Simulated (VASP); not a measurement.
# LiPb (Pm-3m) in VASP: further runs, part 3 of 3

VASP 6.6.1. The steps go on from the part before.

## 4. Band structure, TB-mBJ

POSCAR reads:

```
LiPb
1.0
    3.5220000000      0.0000000000      0.0000000000
    0.0000000000      3.5220000000      0.0000000000
    0.0000000000      0.0000000000      3.5220000000
Pb Li
1 1
Direct
    0.0000000000      0.0000000000      0.0000000000
    0.5000000000      0.5000000000      0.5000000000
```

INCAR.step1 reads:

```
SYSTEM = LiPb
PREC = Accurate
ENCUT = 520
EDIFF = 1E-5
ISMEAR = 0
SIGMA = 0.01
LREAL = .FALSE.
LASPH = .TRUE.
NELM = 100
ALGO = Normal
ISIF = 2
LWAVE = .TRUE.
LCHARG = .FALSE.
NBANDS = 16
GGA = PE
```

INCAR.step2 reads:

```
SYSTEM = LiPb
PREC = Accurate
ENCUT = 520
EDIFF = 1E-6
ISMEAR = 0
SIGMA = 0.01
LREAL = .FALSE.
LASPH = .TRUE.
NELM = 100
ALGO = Normal
ISIF = 2
LWAVE = .FALSE.
LCHARG = .FALSE.
METAGGA = MBJ
NBANDS = 16
ISTART = 1
```

KPOINTS reads:

```
regular mesh
0
G
  8 8 8
  0 0 0
```

KPOINTS_OPT reads:

```
path GXMGRX,MR
15
line-mode
reciprocal
 0.0000000000  0.0000000000  0.0000000000  G
 0.0000000000  0.5000000000  0.0000000000  X

 0.0000000000  0.5000000000  0.0000000000  X
 0.5000000000  0.5000000000  0.0000000000  M

 0.5000000000  0.5000000000  0.0000000000  M
 0.0000000000  0.0000000000  0.0000000000  G

 0.0000000000  0.0000000000  0.0000000000  G
 0.5000000000  0.5000000000  0.5000000000  R

 0.5000000000  0.5000000000  0.5000000000  R
 0.0000000000  0.5000000000  0.0000000000  X

 0.5000000000  0.5000000000  0.0000000000  M
 0.5000000000  0.5000000000  0.5000000000  R
```

Potentials or basis: VASP PAW PBE potentials, release 64 (Pb_d, Li_sv).

The run is started by

```
$ cat potpaw_PBE.64/Pb_d/POTCAR potpaw_PBE.64/Li_sv/POTCAR > POTCAR
$ cp INCAR.step1 INCAR
$ mpirun -np 1 vasp_std > vasp.out
$ cp INCAR.step2 INCAR
$ mpirun -np 1 vasp_std > vasp.out
```

OUTCAR:

```text
SYSTEM = LiPb
   PREC = Accurate
   ENCUT = 520
   EDIFF = 1E-6
   ISMEAR = 0
   LREAL = .FALSE.
   LASPH = .TRUE.
   NELM = 100
   ISIF = 2
   METAGGA = MBJ
   ISTART = 1

 ion  position               nearest neighbor table
   1  0.000  0.000  0.000-   2 3.05   2 3.05   2 3.05   2 3.05   2 3.05   2 3.05   2 3.05   2 3.05

   2  0.500  0.500  0.500-   1 3.05   1 3.05   1 3.05   1 3.05   1 3.05   1 3.05   1 3.05   1 3.05

  LATTYP: Found a simple cubic cell.
 ALAT       =     3.5220000000

  Lattice vectors:

 A1 = (   3.5220000000,   0.0000000000,   0.0000000000)
 A2 = (   0.0000000000,   3.5220000000,   0.0000000000)
 A3 = (   0.0000000000,   0.0000000000,   3.5220000000)

Analysis of symmetry for initial positions (statically):
=====================================================================
 Subroutine PRICEL returns:
 Original cell was already a primitive cell.

 Routine SETGRP: Setting up the symmetry group for a
 simple cubic supercell.

 Subroutine GETGRP returns: Found 48 space group operations
 (whereof 48 operations were pure point group operations)
[... 165 lines left out ...]

 E-fermi :   5.5142     XC(G=0):  -9.9716

 val. band max:        5.4668196948   @ k =   0.2500   0.2500   0.2500
 cond. band min:       5.5142483024   @ k =   0.3750   0.2500   0.1250
 fundamental gap:      0.0474286076
 Fermi energy:         5.5142483024

 k-point     1 :       0.0000    0.0000    0.0000
  band No.  band energies     occupation
      1     -43.8800      2.00000
      2     -11.7264      2.00000
      3     -11.7264      2.00000
      4     -11.4793      2.00000
      5     -11.4793      2.00000
      6     -11.4793      2.00000
[... 433 lines left out ...]
      3     -11.5789      2.00000
      4     -11.5628      2.00000
      5     -11.5500      2.00000
      6     -11.3819      2.00000
[... 8 lines left out ...]
     15      17.9767      0.00000
     16      19.3042      0.00000

 [... further k-points ...]

------------------------ aborting loop because EDIFF is reached ----------------------------------------

  FORCE on cell =-STRESS in cart. coord.  units (eV):
  Direction    XX          YY          ZZ          XY          YZ          ZX
  --------------------------------------------------------------------------------------
  -------------------------------------------------------------------------------------
  Total      -42.8582323    -42.8582323    -42.8582323      0.0000000      0.0000000      0.0000000
  in kB    -1571.7258005  -1571.7258005  -1571.7258005      0.0000000      0.0000000      0.0000000
  external PRESSURE =   -1571.7258005 kB  Pullay stress =       0.0000000 kB

 VOLUME and BASIS-vectors are now :
 -----------------------------------------------------------------------------
  energy-cutoff  :      520.00
  volume of cell :       43.69
      direct lattice vectors                 reciprocal lattice vectors
     3.522000000  0.000000000  0.000000000     0.283929585  0.000000000  0.000000000
     0.000000000  3.522000000  0.000000000     0.000000000  0.283929585  0.000000000
     0.000000000  0.000000000  3.522000000     0.000000000  0.000000000  0.283929585

 POSITION                                       TOTAL-FORCE (eV/Angst)
 -----------------------------------------------------------------------------------
      0.00000      0.00000      0.00000         0.000000      0.000000      0.000000
      1.76100      1.76100      1.76100         0.000000      0.000000      0.000000
 -----------------------------------------------------------------------------------
    total drift:                               -0.000000      0.000000      0.000000

  FREE ENERGIE OF THE ION-ELECTRON SYSTEM (eV)
  ---------------------------------------------------
  free  energy   TOTEN  =      1148.5497955571 eV

  energy  without entropy=     1148.5503244848  energy(sigma->0) =     1148.55006002
```

OUTCAR.step1:

```text
SYSTEM = LiPb
   PREC = Accurate
   ENCUT = 520
   EDIFF = 1E-5
   ISMEAR = 0
   LREAL = .FALSE.
   LASPH = .TRUE.
[... 680 lines left out ...]
      0.00000      0.00000      0.00000         0.000000      0.000000      0.000000
      1.76100      1.76100      1.76100         0.000000      0.000000      0.000000
 -----------------------------------------------------------------------------------
    total drift:                               -0.000000      0.000000      0.000000

  FREE ENERGIE OF THE ION-ELECTRON SYSTEM (eV)
  ---------------------------------------------------
  free  energy   TOTEN  =        -5.9876200979 eV

  energy  without entropy=       -5.9870582388  energy(sigma->0) =       -5.98733917
```

OSZICAR.step1:

```text
N       E                     dE             d eps       ncg     rms          rms(c)
DAV:   1     0.134788973352E+03    0.13479E+03   -0.79138E+03  1128   0.116E+03
DAV:   2     0.345196954118E+01   -0.13134E+03   -0.12605E+03  1232   0.316E+02
DAV:   3    -0.576847188448E+01   -0.92204E+01   -0.90983E+01  2128   0.748E+01
DAV:   4    -0.603562400071E+01   -0.26715E+00   -0.26669E+00  1312   0.938E+00
DAV:   5    -0.604297425088E+01   -0.73503E-02   -0.73494E-02  1808   0.175E+00    0.113E+00
DAV:   6    -0.599848528549E+01    0.44489E-01   -0.56034E-02  1472   0.365E+00    0.535E-01
DAV:   7    -0.598842812300E+01    0.10057E-01   -0.20004E-02  1592   0.191E+00    0.159E-01
DAV:   8    -0.598761493851E+01    0.81318E-03   -0.13815E-03  1632   0.467E-01    0.155E-02
DAV:   9    -0.598762606192E+01   -0.11123E-04   -0.99720E-05  1672   0.832E-02    0.154E-02
DAV:  10    -0.598762009789E+01    0.59640E-05   -0.29023E-06   952   0.201E-02
   1 F= -.59876201E+01 E0= -.59873392E+01  d E =-.561859E-03
```

Wall time 68 s (1 thread of Intel Xeon Platinum 8488C (Sapphire Rapids), shared host); peak memory 0.18 GiB.

What came out:

- Band gap along the path: none (metal or under the smearing width)

Levels at the corners of the path, in eV from the Fermi level:
| point | band 6 | band 7 | band 8 | band 9 | band 10 | band 11 |
| --- | --- | --- | --- | --- | --- | --- |
| Γ | -16.99 | -10.59 | 2.43 | 2.43 | 2.43 | 6.00 |
| X | -16.99 | -9.06 | -3.92 | 4.62 | 4.62 | 6.52 |
| X | -16.99 | -9.06 | -3.92 | 4.62 | 4.62 | 6.52 |
| M | -16.87 | -7.36 | -2.71 | -2.71 | 2.62 | 6.50 |
| M | -16.87 | -7.36 | -2.71 | -2.71 | 2.62 | 6.50 |
| Γ | -16.99 | -10.59 | 2.43 | 2.43 | 2.43 | 6.00 |
| Γ | -16.99 | -10.59 | 2.43 | 2.43 | 2.43 | 6.00 |
| R | -16.86 | -5.76 | -0.66 | -0.66 | -0.66 | 2.93 |
| R | -16.86 | -5.76 | -0.66 | -0.66 | -0.66 | 2.93 |
| X | -16.99 | -9.06 | -3.92 | 4.62 | 4.62 | 6.52 |
| M | -16.87 | -7.36 | -2.71 | -2.71 | 2.62 | 6.50 |
| R | -16.86 | -5.76 | -0.66 | -0.66 | -0.66 | 2.93 |

